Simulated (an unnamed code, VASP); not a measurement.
## Cross-check of ZrO2 between VASP and the unnamed code

Wanted: the spread between two codes on one cell, functional and k mesh. The cell is taken from a series of runs on this material, whose earlier steps may have relaxed, scaled, displaced or heated it; both programs get it as it stands. Other levels of theory on this material are compared in a session of their own.

Main program and level: unnamed code; plane waves, with VASP 6.6.1 beside it; PBE.

## (1) Set-up

The structure is tetragonal, space group P4_2/nmc (No. 137). The conventional cell has a = 3.621 Å, b = 3.621 Å, c = 5.284 Å, α = 90.00°, β = 90.00°, γ = 90.00°. Nearest to O lie 4 Zr at 2.08 to 2.43 Å. Nearest to Zr lie 8 O at 2.08 to 2.43 Å. Farther neighbours and most contacts between anions are not listed.

As a file:

```
O Zr
1.0
     3.62081    0.00000    0.00000
     0.00000    3.62081    0.00000
     0.00000    0.00000    5.28415
O Zr
4 2
Direct
  0.00000 0.50000 0.19251
  0.00000 0.50000 0.69251
  0.50000 0.00000 0.30749
  0.50000 0.00000 0.80749
  0.00000 0.00000 0.00000
  0.50000 0.50000 0.50000
```

## (2) VASP: relaxation of cell and atoms, PBE

The relaxed volume is the usual yardstick between codes: in a stiff, nearly cubic crystal its relative difference is about their pressure difference at one cell divided by the bulk modulus.

Lines of VASP's logs that name or quote its potential files are left out.

INCAR reads:

```
SYSTEM = ZrO2
PREC = Accurate
ENCUT = 600
EDIFF = 1E-07
NELM = 120
ISMEAR = 0
SIGMA = 0.01
LREAL = .FALSE.
ALGO = Normal
GGA = PE
NBANDS = 30
LASPH = .TRUE.
LORBIT = 11
LWAVE = .FALSE.
LCHARG = .FALSE.
ISIF = 3
IBRION = 2
NSW = 80
EDIFFG = -0.005
GGA_COMPAT = .FALSE.
NELMIN = 4
EFERMI = MIDGAP
KPAR = 2
```

POSCAR reads:

```
ZrO2
1.0
    3.6208120000      0.0000000000      0.0000000000
    0.0000000000      3.6208120000      0.0000000000
    0.0000000000      0.0000000000      5.2841460000
O Zr
4 2
Direct
    0.0000000000      0.5000000000      0.1925101994
    0.0000000000      0.5000000000      0.6925101994
    0.5000000000      0.0000000000      0.3074899899
    0.5000000000      0.0000000000      0.8074899899
    0.0000000000      0.0000000000      0.0000000000
    0.5000000000      0.5000000000      0.5000000000
```

KPOINTS reads:

```
Automatic mesh
0
Gamma
8 8 6
0 0 0
```

Potentials, in the order of the species: O and Zr_sv (PBE family, release 64).

On the command line:

```
$ mpirun -np 2 vasp_std
```

Numbers of over 12 decimals in the logs are rounded to 6 here.

Output:

```text
[banner, memory and clock lines left out]
running    2 mpi-ranks, on    1 nodes
 distrk:  each k-point on    1 cores,    2 groups
 distr:  one band on    1 cores,    1 groups

 POSCAR found type information on POSCAR O Zr
 POSCAR found :  2 types and       6 ions
 LDA part: xc-table for (Slater+PW92), standard interpolation
 POSCAR, INCAR and KPOINTS ok, starting setup
 FFT: planning ... GRIDC
 FFT: planning ... GRID_SOFT
 FFT: planning ... GRID
 WAVECAR not read
 entering main loop
       N       E                     dE             d eps       ncg     rms          rms(c)
DAV:   1     0.484494533887E+03    0.48449E+03   -0.30134E+04  3600   0.183E+03
DAV:   2    -0.369619401306E+02   -0.52146E+03   -0.50350E+03  4790   0.459E+02
DAV:   3    -0.679959976311E+02   -0.31034E+02   -0.30901E+02  5244   0.109E+02
DAV:   4    -0.695485945309E+02   -0.15526E+01   -0.15508E+01  5338   0.194E+01
DAV:   5    -0.695857090382E+02   -0.37115E-01   -0.37113E-01  4622   0.261E+00    0.356E+01
DAV:   6    -0.572965896975E+02    0.12289E+02   -0.65357E+01  4378   0.507E+01    0.146E+01
DAV:   7    -0.573777984714E+02   -0.81209E-01   -0.46206E+00  5112   0.125E+01    0.841E+00
DAV:   8    -0.573550092978E+02    0.22789E-01   -0.46225E-01  4528   0.488E+00    0.890E-01
DAV:   9    -0.573495337411E+02    0.54756E-02   -0.10486E-01  4462   0.168E+00    0.560E-01
DAV:  10    -0.573507245072E+02   -0.11908E-02   -0.25155E-02  4068   0.119E+00    0.312E-01
DAV:  11    -0.573504897892E+02    0.23472E-03   -0.48003E-03  4248   0.490E-01    0.157E-01
DAV:  12    -0.573504161015E+02    0.73688E-04   -0.51938E-04  4200   0.158E-01    0.279E-02
DAV:  13    -0.573504225714E+02   -0.64699E-05   -0.42558E-05  4952   0.453E-02    0.147E-02
DAV:  14    -0.573504232228E+02   -0.65143E-06   -0.22170E-06  4572   0.858E-03    0.367E-03
DAV:  15    -0.573504232584E+02   -0.35592E-07   -0.28655E-07  3576   0.340E-03
   1 F= -.57350423E+02 E0= -.57350423E+02  d E =-.573504E+02
[...]
2 F= -.57350484E+02 E0= -.57350484E+02  d E =-.608575E-04
[...]
3 F= -.57350507E+02 E0= -.57350507E+02  d E =-.837569E-04
[...]
4 F= -.57350623E+02 E0= -.57350623E+02  d E =-.115707E-03
[...]
5 F= -.57350778E+02 E0= -.57350778E+02  d E =-.270755E-03
[...]
6 F= -.57350786E+02 E0= -.57350786E+02  d E =-.817209E-05
 trial-energy change:   -0.000008  1 .order   -0.000009   -0.000039    0.000021
 step:   0.9565(harm=  0.9565)  dis= 0.00051  next Energy=   -57.350790 (dE=-0.124E-04)
 bond charge predicted
       N       E                     dE             d eps       ncg     rms          rms(c)
DAV:   1    -0.573507911275E+02   -0.51609E-05   -0.21674E-03  3612   0.319E-01    0.214E-02
DAV:   2    -0.573507910811E+02    0.46425E-07   -0.35527E-05  4482   0.367E-02    0.115E-02
DAV:   3    -0.573507896466E+02    0.14345E-05   -0.29869E-06  4752   0.128E-02    0.208E-03
DAV:   4    -0.573507897207E+02   -0.74157E-07   -0.23081E-07  3326   0.319E-03
   7 F= -.57350790E+02 E0= -.57350790E+02  d E =-.119504E-04
 curvature:  -0.67 expect dE=-0.860E-06 dE for cont linesearch -0.743E-10
 trial: gam= 0.09719 g(F)=  0.877E-08 g(S)=  0.127E-05 ort =-0.635E-07 (trialstep = 0.138E+01)
 search vector abs. value=  0.161E-05
 reached required accuracy - stopping structural energy minimisation
```

OUTCAR, selected parts (step 2):

```text
ion  position               nearest neighbor table
   1  0.000  0.500  0.193-   5 2.08   5 2.08   6 2.43   6 2.43
   2  0.000  0.500  0.693-   6 2.08   6 2.08   5 2.43   5 2.43
   3  0.500  0.000  0.307-   6 2.08   6 2.08   5 2.43   5 2.43
   4  0.500  0.000  0.807-   5 2.08   5 2.08   6 2.43   6 2.43
   5  0.000  0.000  0.000-   4 2.08   4 2.08   1 2.08   1 2.08   2 2.43   2 2.43   3 2.43   3 2.43
                             6 3.68   6 3.68   6 3.68   6 3.68   6 3.68   6 3.68   6 3.68   6 3.68
   6  0.500  0.500  0.500-   3 2.08   3 2.08   2 2.08   2 2.08   1 2.43   1 2.43   4 2.43   4 2.43
                             5 3.68   5 3.68   5 3.68   5 3.68   5 3.68   5 3.68   5 3.68   5 3.68

  LATTYP: Found a simple tetragonal cell.
 ALAT       =     3.6208120000
 C/A-ratio  =     1.4593814868

 Subroutine GETGRP returns: Found 16 space group operations
 (whereof  8 operations were pure point group operations)

The static configuration has the point symmetry D_2d.
 The point group associated with its full space group is D_4h.

 Found     60 irreducible k-points:

   k-points           NKPTS =     60   k-points in BZ     NKDIM =     60   number of bands    NBANDS=     30

   dimension x,y,z NGX =    30 NGY =   30 NGZ =   42
   dimension x,y,z NGXF=    60 NGYF=   60 NGZF=   84

   ENCUT  =  600.0 eV  44.10 Ry    6.64 a.u.   7.23  7.23 10.55*2*pi/ulx,y,z

   NELECT =      48.0000    total number of electrons

 k-points in reciprocal lattice and weights: Automatic mesh
   0.00000000  0.00000000  0.00000000       0.003
   0.12500000  0.00000000  0.00000000       0.010
   0.25000000  0.00000000  0.00000000       0.010
   0.37500000  0.00000000  0.00000000       0.010
   0.50000000  0.00000000  0.00000000       0.005
   0.12500000  0.12500000  0.00000000       0.010
   0.25000000  0.12500000  0.00000000       0.021
   0.37500000  0.12500000  0.00000000       0.021
   0.50000000  0.12500000  0.00000000       0.010
[...]
0.50000000  0.37500000  0.50000000       0.010
   0.50000000  0.50000000  0.50000000       0.003

 average (electrostatic) potential at core
       1 -67.2566       2 -67.2566       3 -67.2566       4 -67.2566       5 -76.4106
       6 -76.4106

 E-fermi :   8.0581

 k-point     1 :       0.0000    0.0000    0.0000
  band No.  band energies     occupation
    ...
     20       4.7162      2.00000
     21       5.2272      2.00000
     22       5.8894      2.00000
     23       5.9527      2.00000
     24       5.9527      2.00000
     25      10.0700      0.00000
     26      10.5899      0.00000
     27      11.2021      0.00000
     28      11.4257      0.00000
     29      12.5582      0.00000
    ...

 k-point     2 :       0.1250    0.0000    0.0000
  band No.  band energies     occupation
    ...
     20       4.6344      2.00000
     21       5.2733      2.00000
     22       5.6681      2.00000
     23       5.8535      2.00000
     24       5.9309      2.00000
     25      10.3293      0.00000
     26      10.6824      0.00000
     27      11.2236      0.00000
     28      11.3076      0.00000
     29      12.6428      0.00000
    ...

 k-point     3 :       0.2500    0.0000    0.0000
  band No.  band energies     occupation
    ...
     20       4.3780      2.00000
     21       5.0591      2.00000
     22       5.2829      2.00000
     23       5.7620      2.00000
     24       5.9927      2.00000
     25      10.7254      0.00000
     26      10.8370      0.00000
     27      10.9723      0.00000
     28      11.2844      0.00000
     29      12.8890      0.00000
    ...

  Total       -0.0074951     -0.0074951     -0.0067698      0.0000000      0.0000000      0.0000000
  in kB       -0.1735153     -0.1735153     -0.1567246      0.0000000      0.0000000      0.0000000
  external PRESSURE =      -0.1679184 kB  Pullay stress =       0.0000000 kB

  energy-cutoff  :      600.00
  volume of cell :       69.21
      direct lattice vectors                 reciprocal lattice vectors
     3.621561537  0.000000000 -0.000000000     0.276123984  0.000000000  0.000000000
     0.000000000  3.621561537  0.000000000     0.000000000  0.276123984  0.000000000
    -0.000000000  0.000000000  5.276654804     0.000000000  0.000000000  0.189514008

 POSITION                                       TOTAL-FORCE (eV/Angst)
 -----------------------------------------------------------------------------------
     -0.00000      1.81078      1.02273        -0.000000     -0.000000      0.000213
     -0.00000      1.81078      3.66106        -0.000000     -0.000000      0.000213
      1.81078      0.00000      1.61560         0.000000      0.000000     -0.000213
      1.81078      0.00000      4.25393         0.000000     -0.000000     -0.000213
      0.00000      0.00000      0.00000         0.000000      0.000000      0.000000
      1.81078      1.81078      2.63833        -0.000000     -0.000000      0.000000
 -----------------------------------------------------------------------------------
    total drift:                                0.000000     -0.000000     -0.002323

  FREE ENERGIE OF THE ION-ELECTRON SYSTEM (eV)
  ---------------------------------------------------
  free  energy   TOTEN  =       -57.3507897207 eV

  energy  without entropy=      -57.3507897207  energy(sigma->0) =      -57.35078972

 reached required accuracy - stopping structural energy minimisation

 total charge
# of ion       s       p       d       tot
------------------------------------------
    1        1.562   3.525   0.000   5.086
    2        1.562   3.525   0.000   5.086
    3        1.562   3.525   0.000   5.086
    4        1.562   3.525   0.000   5.086
    5        2.175   6.045   1.367   9.588
    6        2.175   6.045   1.367   9.588
--------------------------------------------------
tot         10.597  26.190   2.735  39.521

[... 3 further parts left out ...]
```

## (3) the unnamed code: relaxation of cell and atoms, PBE

The unnamed code runs on its PAW soft_1 files.

The same cell, functional and mesh now go to the unnamed code, which takes its cutoff from its data sets.

input.yaml reads:

```yaml
crystal:
  lattice:
    - [3.6208123527, 0.0, 0.0]
    - [0.0, 3.6208123527, 0.0]
    - [0.0, 0.0, 5.2841463215]
  atoms:
    - { symbol: O, position: [0.0, 0.5, 0.1925100977] }
    - { symbol: O, position: [0.0, 0.5, 0.6925100977] }
    - { symbol: O, position: [0.5, 0.0, 0.3074899023] }
    - { symbol: O, position: [0.5, 0.0, 0.8074899023] }
    - { symbol: Zr, position: [0.0, 0.0, 0.0] }
    - { symbol: Zr, position: [0.5, 0.5, 0.5] }
kpoints:
  mp_grid: { grid: [8, 8, 6] }
hamiltonian:
  xc: pbe
  pseudopotentials: { kind: paw, paw: { folder: soft_1 } }
scf:
  occupations: { method: fixed }
output:
  forces: true
  stress: true
  eigenvalues: true
relax:
  adjacent_minimum: "off"
  f_tol: 0.001
  max_steps: 60
  cell: { stress_tol: 0.01 }
```

On the command line:

```
$ dft run input.yaml --threads 4 --pin off --max-ram 16384MiB --backend cpu --events-out ev --progress --plain --runs-dir out
```

Output:

```text
Engine: dft, aarch64-unknown-linux-gnu
Pseudopotentials: kind: paw
Pseudopotential: O, paw, valence charge 6, recommended cutoff 420 eV (normal), soft_1/O.paw
Pseudopotential: Zr, paw, valence charge 12, recommended cutoff 420 eV (normal), soft_1/Zr.paw
Functional definition: PBE
  parameter kappa = 0.804
  parameter beta = 0.066725
  exchange = pbe_x(kappa = kappa, mu = beta*pi^2/3)
  correlation = pbe_c(beta = beta)
Crystal: 6 atoms, lattice volume = 69.277 Å³
Basis set: ecut = 420 eV, 1345 PW (Γ), exchange–correlation on 50×50×72 points (8 copies of the dense FFT grid, shifted against one another)
Bands: 30, of which v1, the nominal top of the filled ones, is band 24 counted from 1 (23 counted from 0)
Symmetry: 16 space group operations
Space group: P42/nmc (ITA 137), of the structure as read, at distance tolerance 4.1e-5 Å
k-points: 60 of 384
Non-local potential: O, projectors of the file, l = 0: 2, l = 1: 2, l = 2: 1
Non-local potential: Zr, projectors of the file, l = 0: 3, l = 1: 2, l = 2: 2, l = 3: 1
PAW form: soft (Blöchl's): semilocal exchange-correlation on the pseudo side does not see the compensation charge
PAW one-centre angular grid: O, 110 points (default); XC on 64 Gauss nodes
PAW one-centre angular grid: Zr, 590 points (default); XC on 64 Gauss nodes
Initial density: superposition of atomic densities (chi_scale 0.1, normalization cell, long waves kept (reshape's long-wave potential 0.00 eV rms))
Initial wavefunctions: pseudopotential atomic-orbital guess
Functional: x = pbe(κ = 0.804, μ = 0.219515), c = pbe(β = 0.066725)
SCF iter   1: F=—  HF=-10648.077679 eV  |F-HF|=—  |Δ(HF+E_count)|=         —  Δρ=5.73e-2  dr2=2.08e0  ethr=3.10e-3  ⟨swp⟩=3.9  Hψ=6693  notcnv=0  defer=124
preconditioner: auto → Resta (q_TF=auto, 2.566 Å⁻¹)  ε∞=4.1  [insulator: Δε(μ)=4.184 eV  Ē_g=16.803 eV  n_scr=20 (ndim 8)  ℏωp=29.6 eV  f_vac=0.000  ε∞_Penn≈4.1]
SCF iter   2: F=—  HF=-10647.913236 eV  |F-HF|=—  |Δ(HF+E_count)|=   1.64e-1  Δρ=3.34e-2  dr2=5.31e-1  ethr=3.10e-3  ⟨swp⟩=2.4  Hψ=3089  notcnv=0  defer=217
SCF iter   3: F=—  HF=-10647.926786 eV  |F-HF|=—  |Δ(HF+E_count)|=   1.36e-2  Δρ=1.49e-2  dr2=1.83e-1  ethr=1.11e-3  ⟨swp⟩=2.0  Hψ=2565  notcnv=0  defer=212
SCF iter   4: F=—  HF=-10647.913549 eV  |F-HF|=—  |Δ(HF+E_count)|=   1.32e-2  Δρ=3.24e-3  dr2=6.39e-3  ethr=3.82e-4  ⟨swp⟩=2.0  Hψ=2763  notcnv=0  defer=237
SCF iter   5: F=—  HF=-10647.919436 eV  |F-HF|=—  |Δ(HF+E_count)|=   5.89e-3  Δρ=6.31e-4  dr2=2.87e-4  ethr=1.33e-5  ⟨swp⟩=2.0  Hψ=2526  notcnv=0  defer=240
SCF iter   6: F=—  HF=-10647.919806 eV  |F-HF|=—  |Δ(HF+E_count)|=   3.70e-4  Δρ=1.46e-4  dr2=1.21e-5  ethr=5.97e-7  ⟨swp⟩=2.4  Hψ=2965  notcnv=0  defer=238
SCF iter   7: F=—  HF=-10647.919703 eV  |F-HF|=—  |Δ(HF+E_count)|=   1.03e-4  Δρ=1.82e-5  dr2=1.22e-7  ethr=2.53e-8  ⟨swp⟩=2.0  Hψ=2894  notcnv=0  defer=119
SCF iter   8: F=-10647.919703 eV  HF=-10647.919703 eV  |F-HF|=5.13e-9  |Δ(HF+E_count)|=   5.47e-7  Δρ=2.38e-6  dr2=2.15e-9  ethr=2.08e-10  ⟨swp⟩=10.4  Hψ=8655  notcnv=0
SCF 1 converged in 8 iterations: F = -10647.919703 eV  dr2 = 2.15e-9
  greatest PAW one-centre occupation: 0.997 electrons in one spin orbital (limit 2), on the Zr atom at site 5 (counted from 0), in its partial waves of l = 0
relax step   1: F+E_penalty+E_count = -10647.91970308 eV  Δ(F+E_penalty+E_count) = +0.000e0 eV  max|allowed force component| = 6.130e-6 eV/Å  Δτ_max = 0.0000 Å  P = +0.006 GPa  Ω = 69.277 Å³  (8 SCF iters, dr2 threshold 1.00e-7 eV, accepted)
Initial density: handed on by an earlier stage of this run
Initial wavefunctions: pseudopotential atomic-orbital guess (no wavefunctions were taken with the density)
iter 1 solved again at ethr=7.85e-9 eV; its pass at ethr=3.10e-3 eV (dr2=3.77e-6 eV) is discarded
SCF iter   1: F=—  HF=-10647.919820 eV  |F-HF|=—  |Δ(HF+E_count)|=         —  Δρ=3.98e-6  dr2=3.89e-9  ethr=7.85e-9  ⟨swp⟩=3.4  Hψ=11984  notcnv=0  defer=239
preconditioner: auto → Resta (q_TF=auto, 2.566 Å⁻¹)  ε∞=4.2  [insulator: Δε(μ)=4.046 eV  Ē_g=16.649 eV  n_scr=20 (ndim 8)  ℏωp=29.6 eV  f_vac=0.019  ε∞_Penn≈4.2]
SCF iter   2: F=—  HF=-10647.919703 eV  |F-HF|=—  |Δ(HF+E_count)|=   1.17e-4  Δρ=2.30e-6  dr2=2.05e-9  ethr=8.10e-12  ⟨swp⟩=3.0  Hψ=3697  notcnv=0  defer=239
SCF iter   3: F=—  HF=-10647.919703 eV  |F-HF|=—  |Δ(HF+E_count)|=   1.41e-9  Δρ=1.27e-6  dr2=4.64e-10  ethr=4.28e-12  ⟨swp⟩=2.0  Hψ=2347  notcnv=0  defer=239
SCF iter   4: F=—  HF=-10647.919703 eV  |F-HF|=—  |Δ(HF+E_count)|=   1.48e-9  Δρ=5.95e-7  dr2=1.40e-10  ethr=1.00e-12  ⟨swp⟩=2.0  Hψ=2433  notcnv=0  defer=239
SCF iter   5: F=-10647.919703 eV  HF=-10647.919703 eV  |F-HF|=3.64e-12  |Δ(HF+E_count)|=  3.75e-10  Δρ=9.27e-8  dr2=2.12e-12  ethr=1.00e-12  ⟨swp⟩=10.1  Hψ=10899  notcnv=0
SCF 2 converged in 5 iterations: F = -10647.919703 eV  dr2 = 2.12e-12
relax step   2: F+E_penalty+E_count = -10647.91970308 eV  Δ(F+E_penalty+E_count) = -1.237e-9 eV  max|allowed force component| = 5.877e-6 eV/Å  Δτ_max = 0.0000 Å  P = +0.006 GPa  Ω = 69.277 Å³  stress off target by 9.51e-3 GPa  SCF on the basis re-selected at this cell (its energy is not comparable with the rows above)  (5 SCF iters)
basis re-selected at this cell: Δ(F+E_penalty+E_count) = -1.237e-9 eV, ΔP = -0.000 GPa vs the last step (what re-selecting the basis moved, of the pressure what is left beyond the Pulay correction that the steps carried, after the strain that the cell walked since its last selection, with what the two solves' SCF thresholds leave and, on support functions, any second-order correction that the steps lacked; it is no m [...]
SCF converged after 5 iterations
Free energy (F): -10647.919703 eV
Harris-Foulkes:  -10647.919703 eV  (|F-HF|=3.64e-12)
Internal energy: -10647.919703 eV  (E = F + TS)
E sigma→0 (E₀):  -10647.919703 eV
Fermi energy:    10.673314 eV
--- Per-component energies (eV) ---
  E_band       = -165.237210
  E_kinetic    = 1309.117514
  E_local      = -2336.926092  (includes V_loc(G=0)·N_el)
  E_nonlocal   = 352.806630
  E_hartree    = 802.867490
  E_xc         = -599.526404
  E_vxc        = -735.895468  (∫ρ·V_xc dr)
  E_paw        = -6577.055543  (= ΣΔE_a)
  E_vpaw       = -360.077838  (= ΣTr[D̂ρ^β])
  E_aug_tail   = 0.003089  (compensation charges beyond the density's cutoff)
  E_ewald      = -3599.206388
  E_smearing   = -0.000000  (= −TS)
  E_closure    = 0.000000  (closes the sum)
  Σ components = -10647.919703   (vs F -10647.919703, Δ=0.00e0)
--- Forces (eV/Å), atoms counted from 1 ---
  atom   1  O      0.00000000     0.00000000    -0.00000588
  atom   2  O      0.00000000     0.00000000    -0.00000588
  atom   3  O      0.00000000     0.00000000     0.00000588
  atom   4  O      0.00000000     0.00000000     0.00000588
  atom   5  Zr    -0.00000000     0.00000000    -0.00000000
  atom   6  Zr    -0.00000000     0.00000000     0.00000000
  max |Σ_I F_I| component: 2.78e-17 eV/Å
--- Stress (GPa, compression-positive) ---
        0.003865       0.000000       0.000000
        0.000000       0.003865       0.000000
        0.000000       0.000000       0.009505
  P = ⅓ Tr σ = 0.0057 GPa (0.057 kbar)
--- Band table (eV; the first three rows and the last of 60) ---
  k-point 0: bands = [... 20 lower, 9.8142, 10.5069, 10.5775, 10.5775, 14.7193, 15.2415, 15.8322, 16.1133, ... 2 higher]
  k-point 1: bands = [... 20 lower, 9.5911, 10.1098, 10.5955, 10.5955, 14.7833, 15.3486, 15.7443, 16.0844, ... 2 higher]
  k-point 2: bands = [... 20 lower, 9.9334, 9.9334, 10.6320, 10.6320, 14.9645, 15.5162, 15.6170, 16.0461, ... 2 higher]
  k-point 59: bands = [... 20 lower, 9.1590, 9.1590, 10.5511, 10.5511, 15.7628, 15.7628, 16.3883, 16.3883, ... 2 higher]
--- Relaxed structure (1 steps of the walk, 1 accepted, 1 SCFs on fresh bases) ---
  F+E_penalty+E_count = -10647.91970308 eV   max|allowed force component| = 5.877e-6 eV/Å   (the final SCF, on the basis selected at the relaxed cell)
  cell:  # Å, volume = 69.2766 Å³
    - [3.6208123527, 0.0, 0.0]
    - [0.0, 3.6208123527, 0.0]
    - [0.0, 0.0, 5.2841463215]
  atoms:
    - { symbol: O, position: [0.0, 0.5, 0.1925100977] }
    - { symbol: O, position: [0.0, 0.5, 0.692510] }
    - { symbol: O, position: [0.5, 0.0, 0.307490] }
    - { symbol: O, position: [0.5, 0.0, 0.807490] }
    - { symbol: Zr, position: [0.0, 0.0, 0.0] }
    - { symbol: Zr, position: [0.5, 0.5, 0.5] }
```

Elapsed: 4.5 s, on 4 threads of Arm Neoverse V1, shared host; peak memory 0.43 GiB.

## (4) Comparison

Known differences besides the potentials themselves: fixed occupations in the unnamed code, narrow Gaussian smearing in VASP; the cutoff is 420 eV in the unnamed code and 600 eV in VASP; the unnamed code adds a Pulay correction to the stress that steers its cell, VASP none. Total energies have different zeros and are not compared.

The two programs side by side:

| quantity | unnamed code | VASP | difference |
| --- | --- | --- | --- |
| volume (Å³) | 69.28 | 69.21 | +0.10 % |
| edge a after relaxation, in the typed setting (Å) | 3.621 | 3.622 | -0.02 % |
| edge c after relaxation, in the typed setting (Å) | 5.284 | 5.277 | +0.14 % |

## (5) Summary of results

```
difference in edge c after relaxation, in the typed setting (relaxation of cell and atoms, PBE) : 0.14 %
```

In words: The difference in edge c after relaxation, in the typed setting is 0.14 % (relaxation of cell and atoms, PBE), within the 1.2 % picked in this series as the mark of a large difference, as far as the stopping tolerances let one tell. 14 further pairs of this series are not shown here. Such differences can come from data sets, numerical settings and the points named under the comparisons, not from the functional's error against experiment.

[Lines on the potential files, build, host, timing and source positions are cut from VASP's logs without a mark.]

[Logs are printed without paths, hosts, clocks, repeated set-up lines and the standing remarks that a program may print on its own settings, such as how far it seeks lower states.]

[Hosts, paths, dates, database ids (printed as entryN), source tags and the programs' standing remarks are cut or masked in the printed files.]

[VASP runs that did not converge can be left out without a line of their own.]
